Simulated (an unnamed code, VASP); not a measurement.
## Cross-check of NbN between VASP and the unnamed code

One calculation is typed for both programs; each brings its own data sets and cutoff. How far apart do they land? The cell is taken from a series of VASP runs on this material, whose earlier steps may have relaxed, scaled or displaced it; both programs get it as it stands.

Main program and level: unnamed code; plane waves, with VASP 6.6.1 beside it; relaxation of cell and atoms at PBE.

## 1. Starting point

Symmetry: P6_3/mmc, No. 194, hexagonal system. Conventional cell: a = 2.996 Å, b = 2.996 Å, c = 5.593 Å, α = 90.00°, β = 90.00°, γ = 120.00°. Nb has 6 N at 2.22 Å nearest. Nearest to N lie 6 Nb at 2.22 Å. Farther neighbours and most contacts between anions are not listed.

Coordinates:

```cif
data_structure
_symmetry_space_group_name_H-M 'P6_3/mmc'
_symmetry_Int_Tables_number 194
_cell_length_a 2.9964
_cell_length_b 2.9964
_cell_length_c 5.5928
_cell_angle_alpha 90.000
_cell_angle_beta 90.000
_cell_angle_gamma 120.000
_cell_volume 43.49
loop_
_atom_site_label
_atom_site_type_symbol
_atom_site_symmetry_multiplicity
_atom_site_Wyckoff_symbol
_atom_site_fract_x
_atom_site_fract_y
_atom_site_fract_z
_atom_site_occupancy
Nb1 Nb 2 c 0.66667 0.33333 0.75000 1
N1 N 2 a 0.00000 0.00000 0.50000 1
```

## 2. VASP: relaxation of cell and atoms, PBE

The relaxed volume is the usual yardstick between codes: its relative difference is about their pressure difference at one cell divided by the bulk modulus.

Lines of VASP's logs that name or quote its potential files are left out.

INCAR reads:

```
SYSTEM = NbN
PREC = Accurate
ENCUT = 520
EDIFF = 1E-06
NELM = 100
ISMEAR = 0
SIGMA = 0.05
LREAL = .FALSE.
ALGO = Normal
GGA = PE
NBANDS = 24
LASPH = .TRUE.
LORBIT = 11
LWAVE = .FALSE.
LCHARG = .FALSE.
KPAR = 8
IBRION = 2
NSW = 50
ISIF = 3
EDIFFG = -0.006
```

POSCAR reads:

```
NbN
1.0
    2.9963781482      0.0000000000      0.0000000000
   -1.4981890741      2.5949395957      0.0000000000
    0.0000000000      0.0000000000      5.5928352494
Nb N
2 2
Direct
    0.6666666667      0.3333333333      0.7500000000
    0.3333333333      0.6666666667      0.2500000000
    0.0000000000      0.0000000000      0.5000000000
    0.0000000000      0.0000000000      0.0000000000
```

KPOINTS reads:

```
Automatic mesh
0
Gamma
14 14 6
0 0 0
```

PAW data sets: Nb_sv and N (PBE family, release 64).

Started as:

```bash
$ mpirun -np 8 vasp_std
```

Numbers of over 12 decimals in the logs are rounded to 6 here.

What it wrote:

```text
[banner, memory and clock lines left out]
running    8 mpi-ranks, on    1 nodes
 distrk:  each k-point on    1 cores,    8 groups
 distr:  one band on    1 cores,    1 groups

 POSCAR found type information on POSCAR NbN
 POSCAR found :  2 types and       4 ions
|                                                                             |
|           W    W    AA    RRRRR   N    N  II  N    N   GGGG   !!!           |
|           W    W   A  A   R    R  NN   N  II  NN   N  G    G  !!!           |
|           W    W  A    A  R    R  N N  N  II  N N  N  G       !!!           |
|           W WW W  AAAAAA  RRRRR   N  N N  II  N  N N  G  GGG   !            |
|           WW  WW  A    A  R   R   N   NN  II  N   NN  G    G                |
|           W    W  A    A  R    R  N    N  II  N    N   GGGG   !!!           |
|                                                                             |
|     For optimal performance we recommend to set                             |
|       NCORE = 2 up to number-of-cores-per-socket                            |
|     NCORE specifies how many cores store one orbital (NPAR=cpu/NCORE).      |
|     This setting can greatly improve the performance of VASP for DFT.       |
|     The default, NCORE=1 might be grossly inefficient on modern             |
|     multi-core architectures or massively parallel machines. Do your        |
|     Unfortunately you need to use the default for GW and RPA                |
|     calculations (for HF NCORE is supported but not extensively tested      |
|     yet).                                                                   |
|                                                                             |

 LDA part: xc-table for (Slater+PW92), standard interpolation
 POSCAR, INCAR and KPOINTS ok, starting setup
 FFT: planning ... GRIDC
 FFT: planning ... GRID_SOFT
 FFT: planning ... GRID
 WAVECAR not read
 entering main loop
       N       E                     dE             d eps       ncg     rms          rms(c)
DAV:   1     0.402682669036E+03    0.40268E+03   -0.20361E+04  4608   0.160E+03
DAV:   2    -0.122159682640E+02   -0.41490E+03   -0.40489E+03  5488   0.602E+02
DAV:   3    -0.462009963188E+02   -0.33985E+02   -0.33318E+02  8216   0.134E+02
DAV:   4    -0.480370895911E+02   -0.18361E+01   -0.18296E+01  6864   0.270E+01
DAV:   5    -0.481194964203E+02   -0.82407E-01   -0.82354E-01  7688   0.561E+00    0.175E+01
DAV:   6    -0.418579383688E+02    0.62616E+01   -0.38518E+01  7064   0.397E+01    0.603E+00
DAV:   7    -0.416872399471E+02    0.17070E+00   -0.29415E+00  7944   0.118E+01    0.370E+00
DAV:   8    -0.416817619992E+02    0.54779E-02   -0.38544E-01  6744   0.395E+00    0.967E-01
DAV:   9    -0.416787765068E+02    0.29855E-02   -0.76221E-02  8632   0.201E+00    0.519E-01
DAV:  10    -0.416788226109E+02   -0.46104E-04   -0.13970E-02  6744   0.104E+00    0.137E-01
DAV:  11    -0.416786595115E+02    0.16310E-03   -0.12873E-03  7120   0.368E-01    0.501E-02
DAV:  12    -0.416786551732E+02    0.43384E-05   -0.41167E-05  7088   0.546E-02    0.284E-02
DAV:  13    -0.416786564396E+02   -0.12664E-05   -0.10395E-05  6152   0.227E-02    0.791E-03
DAV:  14    -0.416786552303E+02    0.12093E-05   -0.43840E-06  5592   0.141E-02    0.235E-03
DAV:  15    -0.416786551115E+02    0.11880E-06   -0.26588E-07  4208   0.575E-03
   1 F= -.41678655E+02 E0= -.41677890E+02  d E =-.416787E+02
 curvature:   0.00 expect dE= 0.000E+00 dE for cont linesearch  0.000E+00
 trial: gam= 0.00000 g(F)=  0.129E-47 g(S)=  0.531E-01 ort = 0.000E+00 (trialstep = 0.100E+01)
 search vector abs. value=  0.531E-01
 bond charge predicted
       N       E                     dE             d eps       ncg     rms          rms(c)
DAV:   1    -0.420753026810E+02   -0.39665E+00   -0.17039E+01  5440   0.474E+01    0.556E+00
DAV:   2    -0.417456871897E+02    0.32962E+00   -0.13007E+00  6408   0.119E+01    0.229E+00
DAV:   3    -0.416322975575E+02    0.11339E+00   -0.43572E-01  7880   0.589E+00    0.900E-01
DAV:   4    -0.416424561654E+02   -0.10159E-01   -0.69734E-02  7112   0.131E+00    0.387E-01
DAV:   5    -0.416489331268E+02   -0.64770E-02   -0.22329E-02  9000   0.947E-01    0.273E-01
DAV:   6    -0.416497609186E+02   -0.82779E-03   -0.22501E-03  6392   0.367E-01    0.780E-02
DAV:   7    -0.416498828276E+02   -0.12191E-03   -0.56872E-04  8208   0.148E-01    0.200E-02
DAV:   8    -0.416498839985E+02   -0.11709E-05   -0.34381E-05  6320   0.442E-02    0.161E-02
DAV:   9    -0.416498808968E+02    0.31017E-05   -0.63203E-06  5736   0.266E-02    0.346E-03
DAV:  10    -0.416498809095E+02   -0.12685E-07   -0.33120E-07  3744   0.752E-03
   2 F= -.41649881E+02 E0= -.41649177E+02  d E =0.287742E-01
 trial-energy change:    0.028774  1 .order    0.030097   -0.053102    0.113297
 step:   0.3297(harm=  0.3191)  dis= 0.00000  next Energy=   -41.687456 (dE=-0.880E-02)
 bond charge predicted
       N       E                     dE             d eps       ncg     rms          rms(c)
DAV:   1    -0.418709735713E+02   -0.22109E+00   -0.75946E+00  5464   0.318E+01    0.341E+00
DAV:   2    -0.417334111221E+02    0.13756E+00   -0.62769E-01  6920   0.805E+00    0.158E+00
DAV:   3    -0.416796746497E+02    0.53736E-01   -0.19289E-01  7832   0.394E+00    0.509E-01
DAV:   4    -0.416842339878E+02   -0.45593E-02   -0.35120E-02  7120   0.811E-01    0.271E-01
DAV:   5    -0.416854836040E+02   -0.12496E-02   -0.25304E-03  7552   0.312E-01    0.209E-01
DAV:   6    -0.416875093101E+02   -0.20257E-02   -0.49907E-03  8568   0.431E-01    0.863E-02
DAV:   7    -0.416875550440E+02   -0.45734E-04   -0.27363E-04  7272   0.143E-01    0.224E-02
DAV:   8    -0.416875700176E+02   -0.14974E-04   -0.34484E-05  7584   0.455E-02    0.503E-03
DAV:   9    -0.416875698735E+02    0.14415E-06   -0.14331E-06  4648   0.869E-03
   3 F= -.41687570E+02 E0= -.41686819E+02  d E =-.891476E-02
 curvature:  -0.16 expect dE=-0.149E-05 dE for cont linesearch -0.124E-05
 trial: gam=-0.01194 g(F)=  0.139E-46 g(S)=  0.936E-05 ort = 0.643E-03 (trialstep = 0.866E+00)
 search vector abs. value=  0.158E-05
 reached required accuracy - stopping structural energy minimisation
```

From OUTCAR (step 2):

```text
ion  position               nearest neighbor table
   1  0.667  0.333  0.750-   3 2.22   4 2.22   3 2.22   4 2.22   3 2.22   4 2.22
   2  0.333  0.667  0.250-   3 2.22   4 2.22   3 2.22   4 2.22   3 2.22   4 2.22
   3  0.000  0.000  0.500-   1 2.22   2 2.22   1 2.22   2 2.22   1 2.22   2 2.22
   4  0.000  0.000  0.000-   1 2.22   2 2.22   1 2.22   2 2.22   1 2.22   2 2.22

  LATTYP: Found a hexagonal cell.
 ALAT       =     2.9963781482
 C/A-ratio  =     1.8665318504

 Subroutine GETGRP returns: Found 24 space group operations
 (whereof 12 operations were pure point group operations)

The static configuration has the point symmetry D_3d.
 The point group associated with its full space group is D_6h.

 Found     96 irreducible k-points:

   k-points           NKPTS =     96   k-points in BZ     NKDIM =     96   number of bands    NBANDS=     24

   dimension x,y,z NGX =    24 NGY =   24 NGZ =   42
   dimension x,y,z NGXF=    48 NGYF=   48 NGZF=   84

   ENCUT  =  520.0 eV  38.22 Ry    6.18 a.u.   5.57  5.57 10.40*2*pi/ulx,y,z

   NELECT =      36.0000    total number of electrons

 k-points in reciprocal lattice and weights: Automatic mesh
   0.00000000  0.00000000  0.00000000       0.001
   0.07142857  0.00000000  0.00000000       0.005
   0.14285714  0.00000000  0.00000000       0.005
   0.21428571 -0.00000000  0.00000000       0.005
   0.28571429  0.00000000  0.00000000       0.005
   0.35714286 -0.00000000  0.00000000       0.005
   0.42857143 -0.00000000  0.00000000       0.005
   0.50000000  0.00000000  0.00000000       0.003
   0.07142857  0.07142857  0.00000000       0.005
[...]
0.28571429  0.28571429  0.50000000       0.005
   0.35714286  0.28571429  0.50000000       0.005

 average (electrostatic) potential at core
       1 -76.3223       2 -76.3223       3 -56.5898       4 -56.5898

 E-fermi :  13.4660

 k-point     1 :       0.0000    0.0000    0.0000
  band No.  band energies     occupation
    ...
     15       9.3983      2.00000
     16      10.5917      2.00000
     17      10.7100      2.00000
     18      12.3971      2.00000
     19      12.3971      2.00000
     20      13.7675      0.00000
     21      13.7675      0.00000
     22      14.0629      0.00000
     23      15.8884      0.00000
     24      16.8780      0.00000

 k-point     2 :       0.0714    0.0000    0.0000
  band No.  band energies     occupation
    ...
     15       9.2377      2.00000
     16      10.4877      2.00000
     17      10.7497      2.00000
     18      11.9471      2.00000
     19      12.5504      2.00000
     20      13.9422      0.00000
     21      14.2012      0.00000
     22      14.5036      0.00000
     23      16.2516      0.00000
     24      16.6987      0.00000

 k-point     3 :       0.1429    0.0000    0.0000
  band No.  band energies     occupation
    ...
     15       8.8462      2.00000
     16      10.2086      2.00000
     17      10.9760      2.00000
     18      11.4238      2.00000
     19      13.0004      2.00000
     20      14.3472      0.00000
     21      15.1500      0.00000
     22      15.1656      0.00000
     23      16.2204      0.00000
     24      16.7854      0.00000

  Total       -0.0194188     -0.0194188     -0.0047196      0.0000000      0.0000000      0.0000000
  in kB       -0.7258840     -0.7258840     -0.1764198      0.0000000      0.0000000      0.0000000
  external PRESSURE =      -0.5427293 kB  Pullay stress =       0.0000000 kB

  energy-cutoff  :      520.00
  volume of cell :       42.86
      direct lattice vectors                 reciprocal lattice vectors
     2.981716770 -0.000000000 -0.000000000     0.335377260  0.193630151  0.000000000
    -1.490858385  2.582242470  0.000000000     0.000000000  0.387260303  0.000000000
     0.000000000  0.000000000  5.566769525     0.000000000  0.000000000  0.179637399

 POSITION                                       TOTAL-FORCE (eV/Angst)
 -----------------------------------------------------------------------------------
      1.49086      0.86075      4.17508         0.000000      0.000000      0.000000
     -0.00000      1.72149      1.39169        -0.000000     -0.000000      0.000000
     -0.00000      0.00000      2.78338        -0.000000      0.000000      0.000000
     -0.00000      0.00000      0.00000        -0.000000      0.000000      0.000000
 -----------------------------------------------------------------------------------
    total drift:                               -0.000000      0.000000     -0.000000

  FREE ENERGIE OF THE ION-ELECTRON SYSTEM (eV)
  ---------------------------------------------------
  free  energy   TOTEN  =       -41.6875698735 eV

  energy  without entropy=      -41.6860689038  energy(sigma->0) =      -41.68681939

 reached required accuracy - stopping structural energy minimisation

 total charge
# of ion       s       p       d       tot
------------------------------------------
    1        2.152   6.062   2.424  10.638
    2        2.152   6.062   2.424  10.638
    3        1.234   2.506   0.000   3.741
    4        1.234   2.506   0.000   3.741
--------------------------------------------------
tot          6.773  17.136   4.849  28.758

[... 3 further parts left out ...]
```

CONTCAR:

```
NbN
   1.00000000000000
     2.9817167698763081   -0.0000000000000000   -0.0000000000000000
    -1.4908583849381540    2.5822424696169795    0.0000000000000000
     0.0000000000000000    0.0000000000000000    5.5667695249414963
  Nb              N
     2     2
Direct
     0.6666666667000030    0.3333333332999970    0.7500000000000000
     0.3333333332999970    0.6666666667000030    0.2500000000000000
     0.0000000000000000    0.0000000000000000    0.5000000000000000
     0.0000000000000000    0.0000000000000000    0.0000000000000000
```

The run keeps the 24 symmetry operations of its start, so it cannot find a distortion of lower symmetry.

(Continued in part 2 of 2.)

[Lines on the potential files, build, host, timing and source positions are cut from VASP's logs without a mark.]

[Logs are printed without paths, hosts, clocks, repeated set-up lines and the standing remarks that a program may print on its own settings, such as how far it seeks lower states.]

[Hosts, paths, dates, database ids (printed as entryN), source tags and the programs' standing remarks are cut or masked in the printed files.]
